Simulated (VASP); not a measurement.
Mg3Fe:

```xyz
4
Lattice="2.9334 0.0000 0.0000 0.0000 4.6696 0.0000 0.0000 0.0000 5.1488" Properties=species:S:1:pos:R:3 pbc="T T T"
Fe    0.0000    0.0000    0.8177
Mg    0.0000    2.3348    4.4169
Mg    1.4667    2.3348    1.6485
Mg    1.4667    0.0000    3.4146
```

The cell comes from a database or a generator and needn't be the stable form of this composition.

* Program: VASP 6.6.1
* Task: relaxation of cell and atoms
* Functional: PBE
* Potentials or basis: VASP PAW PBE potentials, release 64 (Fe, Mg)
* Cutoff: 600 eV
* k mesh: 7 × 5 × 4
* Occupations: fermi-dirac, width 0.05 eV
* Spin: collinear spin, ferromagnetic start
* Starting moments: [3.0, 0.0, 0.0, 0.0] μB
* Hubbard terms: Fe d U = 5 eV

At the start: pressure 10.9 GPa; volume 17.63 Å³/atom.

Where does the relaxation end?

Over 20 steps the energy falls by 110.4 meV/atom and the volume is 20.41 Å³/atom (+15.7 %); space group Pmm2 (No. 25, to 0.05 Å); moment 2.99 μB per cell.

The path:
| step | energy change (eV) | largest force (eV/Å) | pressure (GPa) | volume (Å³) |
| --- | --- | --- | --- | --- |
| 1 | 0.0000 | 0.6173 | 10.90 | 70.53 |
| 2 | -0.4015 | 0.2017 | -0.97 | 83.49 |
| 3 | -0.4059 | 0.2221 | -0.35 | 82.33 |
| 4 | -0.4065 | 0.2307 | -0.17 | 81.95 |
| 5 | -0.4065 | 0.2361 | -0.05 | 81.71 |
| 6 | -0.4200 | 0.1928 | -0.19 | 81.90 |
| 7 | -0.4262 | 0.1661 | -0.29 | 82.14 |
| 8 | -0.4299 | 0.1379 | -0.05 | 81.65 |
| 9 | -0.4336 | 0.0884 | 0.65 | 80.42 |
| 10 | -0.4361 | 0.0721 | 0.51 | 80.64 |
| 11 | -0.4397 | 0.0671 | 0.15 | 81.30 |
| 12 | -0.4398 | 0.0686 | 0.09 | 81.41 |
| 13 | -0.4404 | 0.0602 | -0.01 | 81.57 |
| 14 | -0.4408 | 0.0458 | -0.13 | 81.83 |
| 15 | -0.4411 | 0.0345 | -0.05 | 81.65 |
| 16 | -0.4413 | 0.0178 | 0.09 | 81.37 |
| 17 | -0.4415 | 0.0176 | 0.05 | 81.45 |
| 18 | -0.4415 | 0.0177 | 0.03 | 81.49 |
| 19 | -0.4416 | 0.0124 | -0.01 | 81.57 |
| 20 | -0.4416 | 0.0087 | -0.03 | 81.63 |

Final structure:
```
CELL_PARAMETERS angstrom
3.14199 0.00000 0.00000
0.00000 4.84335 0.00000
0.00000 0.00000 5.36382
ATOMIC_POSITIONS crystal
Fe 0.00000 0.00000 0.18122
Mg 0.00000 0.50000 0.83476
Mg 0.50000 0.50000 0.31423
Mg 0.50000 0.00000 0.66979
```

Caveat: the volume moved by over 15 % at a fixed basis, so the end points are rough; the U is typed as a test and isn't derived for this compound.

The PBE+U cell relaxation behind this (4 atoms in its input) took 34 min (wall time) on one MPI rank of Intel Xeon Platinum 8375C (Ice Lake). The command was `mpirun -np 1 vasp_std > vasp.out`. The host was shared, so the time is rough.
